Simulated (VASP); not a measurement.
# Cs2PdCl4 (P4/mmm) in VASP: further runs

The runs below take Cs2PdCl4 through single point, with r2SCAN.

Program: VASP 6.6.1. These are calculated values, not measurements. Logs are shortened: lines on timing, memory, paths and dates and some standing lists are left out, and cuts for length are marked.

## (1) The cell of the first run

Symmetry: P4/mmm, No. 123, tetragonal system. The conventional cell has a = 7.557 Å, b = 7.557 Å, c = 4.709 Å, α = 90.00°, β = 90.00°, γ = 90.00°. Within 4.8 Å of Cs (site symmetry mmm) lie 8 Cl at 3.58 Å and 4 Pd at 4.45 Å and 2 Cs at 4.71 Å. Within 3.1 Å of Pd (site symmetry 4/mmm) lie 4 Cl at 2.33 Å. Cl (site symmetry m2m) has 1 Pd at 2.33 Å within 3.1 Å.

## (2) Single point, r2SCAN

The input, POSCAR:

```
Cs2PdCl4
1.0
    7.5566179100      0.0000000000      0.0000000000
    0.0000000000      7.5566179100      0.0000000000
    0.0000000000      0.0000000000      4.7087028500
Cs Pd Cl
2 1 4
Direct
    0.0000000000      0.5000000000      0.5000000000
    0.5000000000      0.0000000000      0.5000000000
    0.0000000000      0.0000000000      0.0000000000
    0.2176297946      0.2176297946      0.0000000000
    0.7823702054      0.2176297946      0.0000000000
    0.7823702054      0.7823702054      0.0000000000
    0.2176297946      0.7823702054      0.0000000000
```

The input, INCAR.step1:

```
SYSTEM = Cs2PdCl4
PREC = Accurate
ENCUT = 520
ISMEAR = -1
SIGMA = 0.02
LREAL = .FALSE.
LASPH = .TRUE.
NELM = 100
NBANDS = 37
GGA = PE
ALGO = Normal
EDIFF = 1E-4
LWAVE = .TRUE.
LCHARG = .FALSE.
```

The input, INCAR.step2:

```
SYSTEM = Cs2PdCl4
PREC = Accurate
ENCUT = 520
EDIFF = 1E-6
ISMEAR = -1
SIGMA = 0.02
LREAL = .FALSE.
LASPH = .TRUE.
NELM = 100
ALGO = Normal
ISIF = 2
LWAVE = .FALSE.
LCHARG = .FALSE.
METAGGA = R2SCAN
LMIXTAU = .TRUE.
NBANDS = 37
ISTART = 1
```

The input, KPOINTS:

```
regular mesh
0
G
  4 4 6
  0 0 0
```

Potentials or basis: VASP PAW PBE potentials, release 64 (Cs_sv, Pd, Cl).

Started as:

```
cat potpaw_PBE.64/Cs_sv/POTCAR potpaw_PBE.64/Pd/POTCAR potpaw_PBE.64/Cl/POTCAR > POTCAR
cp INCAR.step1 INCAR
mpirun -np 1 vasp_std > vasp.out
cp INCAR.step2 INCAR
mpirun -np 1 vasp_std > vasp.out
```

OUTCAR:

```text
SYSTEM = Cs2PdCl4
   PREC = Accurate
   ENCUT = 520
   EDIFF = 1E-6
   ISMEAR = -1
   LREAL = .FALSE.
   LASPH = .TRUE.
   NELM = 100
   ISIF = 2
   METAGGA = R2SCAN
   ISTART = 1

 ion  position               nearest neighbor table
   1  0.000  0.500  0.500-
   2  0.500  0.000  0.500-
   3  0.000  0.000  0.000-   4 2.33   5 2.33   6 2.33   7 2.33
   4  0.218  0.218  0.000-   3 2.33
   5  0.782  0.218  0.000-   3 2.33
   6  0.782  0.782  0.000-   3 2.33
   7  0.218  0.782  0.000-   3 2.33

  LATTYP: Found a simple tetragonal cell.
 ALAT       =     7.5566179100
 C/A-ratio  =     0.6231230566

  Lattice vectors:

 A1 = (   7.5566179100,   0.0000000000,   0.0000000000)
 A2 = (   0.0000000000,   7.5566179100,   0.0000000000)
 A3 = (   0.0000000000,   0.0000000000,   4.7087028500)

Analysis of symmetry for initial positions (statically):
=====================================================================
 Subroutine PRICEL returns:
 Original cell was already a primitive cell.

 Routine SETGRP: Setting up the symmetry group for a
 simple tetragonal supercell.

 Subroutine GETGRP returns: Found 16 space group operations
 (whereof 16 operations were pure point group operations)
 out of a pool of 16 trial point group operations.

The static configuration has the point symmetry D_4h.

Analysis of symmetry for dynamics (positions and initial velocities):
=====================================================================
 Subroutine PRICEL returns:
 Original cell was already a primitive cell.

 Routine SETGRP: Setting up the symmetry group for a
 simple tetragonal supercell.

 Subroutine GETGRP returns: Found 16 space group operations
 (whereof 16 operations were pure point group operations)
 out of a pool of 16 trial point group operations.

The dynamic configuration has the point symmetry D_4h.

 Subroutine INISYM returns: Found 16 space group operations
 (whereof 16 operations are pure point group operations),
 and found     1 'primitive' translations

----------------------------------------------------------------------------------------

                                     Primitive cell

  volume of cell :     268.8786

  direct lattice vectors                    reciprocal lattice vectors
     7.556617910  0.000000000  0.000000000     0.132334334  0.000000000  0.000000000
     0.000000000  7.556617910  0.000000000     0.000000000  0.132334334  0.000000000
     0.000000000  0.000000000  4.708702850     0.000000000  0.000000000  0.212372713

  length of vectors
     7.556617910  7.556617910  4.708702850     0.132334334  0.132334334  0.212372713

  position of ions in fractional coordinates (direct lattice)
     0.000000000  0.500000000  0.500000000
     0.500000000  0.000000000  0.500000000
     0.000000000  0.000000000  0.000000000
     0.217629795  0.217629795  0.000000000
     0.782370205  0.217629795  0.000000000
     0.782370205  0.782370205  0.000000000
     0.217629795  0.782370205  0.000000000

  ion indices of the primitive-cell ions
   primitive index   ion index
                 1           1
                 2           2
                 3           3
                 4           4
                 5           5
                 6           6
                 7           7

----------------------------------------------------------------------------------------

 KPOINTS: regular mesh

Automatic generation of k-mesh.
 Grid dimensions read from file:
 generate k-points for:    4    4    6

 Generating k-lattice:

  Cartesian coordinates                     Fractional coordinates (reciprocal lattice)
     0.033083584  0.000000000  0.000000000     0.250000000  0.000000000  0.000000000
     0.000000000  0.033083584  0.000000000     0.000000000  0.250000000  0.000000000
     0.000000000  0.000000000  0.035395452     0.000000000  0.000000000  0.166666667

  Length of vectors
     0.033083584  0.033083584  0.035395452

  Shift w.r.t. Gamma in fractional coordinates (k-lattice)
     0.000000000  0.000000000  0.000000000

 Subroutine IBZKPT returns following result:
 ===========================================

 Found     24 irreducible k-points:

 Following reciprocal coordinates:
            Coordinates               Weight
  0.000000  0.000000  0.000000      1.000000
  0.250000  0.000000  0.000000      4.000000
  0.500000  0.000000  0.000000      2.000000
  0.250000  0.250000  0.000000      4.000000
  0.500000  0.250000  0.000000      4.000000
  0.500000  0.500000  0.000000      1.000000
[... 16 lines left out ...]
  0.500000  0.250000  0.500000      4.000000
  0.500000  0.500000  0.500000      1.000000
   k-points           NKPTS =     24   k-points in BZ     NKDIM =     24   number of bands    NBANDS=     37
   number of dos      NEDOS =    301   number of ions     NIONS =      7
   total plane-waves  NPLWV = 112896
   dimension x,y,z NGX =    56 NGY =   56 NGZ =   36
   dimension x,y,z NGXF=   112 NGYF=  112 NGZF=   72
   ions per type =               2   1   4
   NGX,Y,Z   is equivalent  to a cutoff of  12.32, 12.32, 12.71 a.u.
   NGXF,Y,Z  is equivalent  to a cutoff of  24.64, 24.64, 25.42 a.u.
 SYSTEM =  Cs2PdCl4
   PREC   = accura    normal or accurate (medium, high low for compatibility)
   ISTART =      1    job   : 0-new  1-cont  2-samecut
   ICHARG =      0    charge: 1-file 2-atom 10-const
   ISPIN  =      1    spin polarized calculation?
   LNONCOLLINEAR =      F non collinear calculations
   LSORBIT =      F    spin-orbit coupling
   LASPH  =      T    aspherical Exc in radial PAW
   ENCUT  =  520.0 eV  38.22 Ry    6.18 a.u.  14.05 14.05  8.76*2*pi/ulx,y,z
   NELM   =    100;   NELMIN=  2; NELMDL=  0     # of ELM steps
   EDIFF  = 0.1E-05   stopping-criterion for ELM
   LREAL  =      F    real-space projection
[... 7 lines left out ...]
   TEBEG  =    0.0;   TEEND  =   0.0 temperature during run
   PSTRESS=    0.0 pullay stress
   NELECT =      56.0000    total number of electrons
   NUPDOWN=      -1.0000    fix difference up-down
   EMIN   =  10.00;   EMAX   =-10.00  energy-range for DOS
   EFERMI =   0.00;   METHOD = LEGACY
   ISMEAR =    -1;   SIGMA  =   0.02  broadening in eV -4-tet -1-fermi 0-gaus
   EFERMI_NEDOS =   21; number of points for ismear=-14 and -15
   IALGO  =     38    algorithm
   IMIX   =      4    mixing-type and parameters
     AMIX     =   0.40;   BMIX     =  1.00
     AMIX_MAG =   1.60;   BMIX_MAG =  1.00
  volume/ion in A,a.u.               =      38.41       259.21
  Fermi-wavevector in a.u.,A,eV,Ry     =   0.970403  1.833796 12.812360  0.941682
  Thomas-Fermi vector in A             =   2.100535
   LORBIT       =      0    0 simple, 1 ext, 2 COOP (PROOUT), +10 PAW based schemes
   METAGGA = R2SCAN    functional components
   LHFCALC =     F    Hartree Fock is set to
   AEXX    =    0.0000 exact exchange contribution
   IVDW    =     0    specifies the selected vdW correction
   LEPSILON=     F    determine dielectric tensor
   LRPA    =     F    only Hartree local field effects (RPA)
 non-spin polarized calculation
  energy-cutoff  :      520.00
  volume of cell :      268.88
 maximum number of plane-waves:      7284
   NGX = 29   NGY = 29   NGZ = 17

 number of electron      55.9999993 magnetization

 Free energy of the ion-electron system (eV)
  ---------------------------------------------------
  ext. energy  EPLUGINS =         0.00000000
  ---------------------------------------------------
  free energy    TOTEN  =      -108.64093951 eV

  energy without entropy =     -108.64093951  energy(sigma->0) =     -108.64093951

 E-fermi :  -0.3541     XC(G=0):  -7.5603

 val. band max:       -0.7942766353   @ k =   0.5000   0.5000   0.0000
 cond. band min:       1.1921836499   @ k =   0.5000   0.5000   0.0000
 fundamental gap:      1.9864602851
 Fermi energy:        -0.3540509960

 k-point     1 :       0.0000    0.0000    0.0000
  band No.  band energies     occupation
      1     -21.1200      2.00000
      2     -21.1058      2.00000
      3     -15.4700      2.00000
      4     -15.0975      2.00000
      5     -15.0975      2.00000
      6     -15.0101      2.00000
[... 29 lines left out ...]
     36       7.1910      0.00000
     37       7.3018      0.00000

 k-point     2 :       0.2500    0.0000    0.0000
  band No.  band energies     occupation
      1     -21.1179      2.00000
      2     -21.1079      2.00000
      3     -15.4723      2.00000
      4     -15.0957      2.00000
      5     -15.0877      2.00000
      6     -15.0203      2.00000
[... 29 lines left out ...]
     36       6.9673      0.00000
     37       7.2489      0.00000

 k-point     3 :       0.5000    0.0000    0.0000
  band No.  band energies     occupation
      1     -21.1129      2.00000
      2     -21.1127      2.00000
      3     -15.4746      2.00000
      4     -15.0940      2.00000
      5     -15.0732      2.00000
      6     -15.0352      2.00000
[... 29 lines left out ...]
     36       6.6143      0.00000
     37       6.7476      0.00000

 k-point     4 :       0.2500    0.2500    0.0000
  band No.  band energies     occupation
      1     -21.1164      2.00000
      2     -21.1093      2.00000
      3     -15.4747      2.00000
      4     -15.0893      2.00000
      5     -15.0832      2.00000
      6     -15.0295      2.00000
[... 29 lines left out ...]
     36       6.8826      0.00000
     37       7.1127      0.00000
[... 683 lines left out ...]
      1     -21.0939      2.00000
      2     -21.0902      2.00000
      3     -15.4759      2.00000
      4     -15.0761      2.00000
      5     -15.0738      2.00000
      6     -15.0112      2.00000
[... 29 lines left out ...]
     36       7.3354      0.00000
     37       7.4663      0.00000

 k-point    23 :       0.5000    0.2500    0.5000
  band No.  band energies     occupation
      1     -21.0920      2.00000
      2     -21.0920      2.00000
      3     -15.4609      2.00000
      4     -15.0929      2.00000
      5     -15.0632      2.00000
      6     -15.0234      2.00000
[... 29 lines left out ...]
     36       7.3589      0.00000
     37       7.4345      0.00000

 k-point    24 :       0.5000    0.5000    0.5000
  band No.  band energies     occupation
      1     -21.0920      2.00000
      2     -21.0920      2.00000
      3     -15.4459      2.00000
      4     -15.0812      2.00000
      5     -15.0812      2.00000
      6     -15.0354      2.00000
[... 29 lines left out ...]
     36       7.1712      0.00000
     37       7.1712      0.00000

------------------------ aborting loop because EDIFF is reached ----------------------------------------

  FORCE on cell =-STRESS in cart. coord.  units (eV):
  Direction    XX          YY          ZZ          XY          YZ          ZX
  --------------------------------------------------------------------------------------
  -------------------------------------------------------------------------------------
  Total       -0.4939028     -0.4939028     -0.4935666      0.0000000      0.0000000      0.0000000
  in kB       -2.9430382     -2.9430382     -2.9410344      0.0000000      0.0000000      0.0000000
  external PRESSURE =      -2.9423703 kB  Pullay stress =       0.0000000 kB

 VOLUME and BASIS-vectors are now :
 -----------------------------------------------------------------------------
  energy-cutoff  :      520.00
  volume of cell :      268.88
      direct lattice vectors                 reciprocal lattice vectors
     7.556617910  0.000000000  0.000000000     0.132334334  0.000000000  0.000000000
     0.000000000  7.556617910  0.000000000     0.000000000  0.132334334  0.000000000
     0.000000000  0.000000000  4.708702850     0.000000000  0.000000000  0.212372713

 POSITION                                       TOTAL-FORCE (eV/Angst)
 -----------------------------------------------------------------------------------
      0.00000      3.77831      2.35435        -0.000000     -0.000000      0.000000
      3.77831      0.00000      2.35435        -0.000000     -0.000000      0.000000
      0.00000      0.00000      0.00000        -0.000000     -0.000000      0.000000
      1.64455      1.64455      0.00000        -0.022358     -0.022358      0.000000
      5.91207      1.64455      0.00000         0.022358     -0.022358      0.000000
      5.91207      5.91207      0.00000         0.022358      0.022358      0.000000
      1.64455      5.91207      0.00000        -0.022358      0.022358     -0.000000
 -----------------------------------------------------------------------------------
    total drift:                               -0.000000      0.000000     -0.000000

  FREE ENERGIE OF THE ION-ELECTRON SYSTEM (eV)
  ---------------------------------------------------
  free  energy   TOTEN  =      -108.6409395112 eV

  energy  without entropy=     -108.6409395112  energy(sigma->0) =     -108.64093951
```

Wall time 22 min (1 thread of Intel Xeon 8259CL, shared host); peak memory 0.51 GiB.

Results:

| Property | Result |
| --- | --- |
| Free energy | -108.6409 eV |
| Pressure | -0.3 GPa |
| Largest force | 0.032 eV/Å |
| Band gap on the k mesh | 1.99 eV |

Forces in eV/Å, atoms in the order of the input:
```
Cs   0.000  0.000  0.000
Cs   0.000  0.000  0.000
Pd   0.000  0.000  0.000
Cl  -0.022 -0.022  0.000
Cl   0.022 -0.022  0.000
Cl   0.022  0.022  0.000
Cl  -0.022  0.022  0.000
```

Levels at points of the mesh, in eV from the valence-band top:
```
           k point  band 24  band 25  band 26  band 27  band 28  band 29  band 30  band 31  band 32  band 33
(0.00, 0.00, 0.00)    -0.87    -0.54    -0.49    -0.06    -0.06     2.40     4.52     5.85     6.51     6.80
(0.50, 0.00, 0.00)    -0.93    -0.45    -0.38    -0.04    -0.03     2.24     5.60     5.61     6.60     6.69
(0.50, 0.50, 0.00)    -0.98    -0.42    -0.19     0.00     0.00     1.99     6.05     6.05     6.36     6.63
(0.00, 0.00, 0.50)    -0.82    -0.27    -0.11    -0.05    -0.05     2.41     4.91     6.28     6.81     7.31
(0.50, 0.00, 0.50)    -1.03    -0.31    -0.12    -0.10    -0.08     2.25     5.41     6.36     7.21     7.57
(0.50, 0.50, 0.50)    -1.23    -0.34    -0.16    -0.16    -0.07     2.00     5.78     7.28     7.31     7.31
```

Caveat: the PAW data sets were made with another functional, which shifts forces and pressure a little; spin-orbit coupling is left out, which moves the levels of the heavy elements. A k mesh can miss the band edges.

(Continued in part 2 of 2.)
